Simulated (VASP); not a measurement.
A run of VASP 6.6.1 is set up as follows.

File INCAR:

```
ALGO = Normal
EDIFF = 1E-6
ENCUT = 520
GGA_COMPAT = False
ISIF = 2
ISMEAR = -1
LASPH = True
LCHARG = False
LMAXMIX = 6
LMIXTAU = True
LORBIT = 11
LREAL = False
LSORBIT = True
LWAVE = False
MAGMOM = 0 0 0 0 0 0
METAGGA = SCAN
NBANDS = 29
NELM = 60
PREC = Accurate
SIGMA = 0.05
```

File KPOINTS:

```
k-points
0
Gamma
  5 5 5
```

POSCAR

```
LaTe
1.0
    0.0000000000      3.2180000000      3.2180000000
    3.2180000000      0.0000000000      3.2180000000
    3.2180000000      3.2180000000      0.0000000000
La Te
1 1
Direct
    0.0000000000      0.0000000000      0.0000000000
    0.5000000000      0.5000000000      0.5000000000
```

Contents of KPOINTS_OPT:

```
path GXWKGLUWLK,UX
10
line-mode
reciprocal
 0.0000000000  0.0000000000  0.0000000000  G
 0.5000000000  0.0000000000  0.5000000000  X

 0.5000000000  0.0000000000  0.5000000000  X
 0.5000000000  0.2500000000  0.7500000000  W

 0.5000000000  0.2500000000  0.7500000000  W
 0.3750000000  0.3750000000  0.7500000000  K

 0.3750000000  0.3750000000  0.7500000000  K
 0.0000000000  0.0000000000  0.0000000000  G

 0.0000000000  0.0000000000  0.0000000000  G
 0.5000000000  0.5000000000  0.5000000000  L

 0.5000000000  0.5000000000  0.5000000000  L
 0.6250000000  0.2500000000  0.6250000000  U

 0.6250000000  0.2500000000  0.6250000000  U
 0.5000000000  0.2500000000  0.7500000000  W

 0.5000000000  0.2500000000  0.7500000000  W
 0.5000000000  0.5000000000  0.5000000000  L

 0.5000000000  0.5000000000  0.5000000000  L
 0.3750000000  0.3750000000  0.7500000000  K

 0.6250000000  0.2500000000  0.6250000000  U
 0.5000000000  0.0000000000  0.5000000000  X
```

Potentials or basis: VASP PAW PBE potentials, release 64 (La, Te).

The run is started by

```sh
$ cat potpaw_PBE.64/La/POTCAR potpaw_PBE.64/Te/POTCAR > POTCAR
$ mpirun -np 1 vasp_ncl > vasp.out
```

Q: What does it give for the pressure?

A: 1.2 GPa.

Caveat: the PAW data sets were made with another functional, which shifts forces and pressure a little.

Run time: the SCAN band structure with spin-orbit coupling behind this (2 atoms in its input) took 49 min of wall time on one MPI rank of AMD EPYC 7R13 (Zen 3). The host was shared with other jobs, which can slow a run.
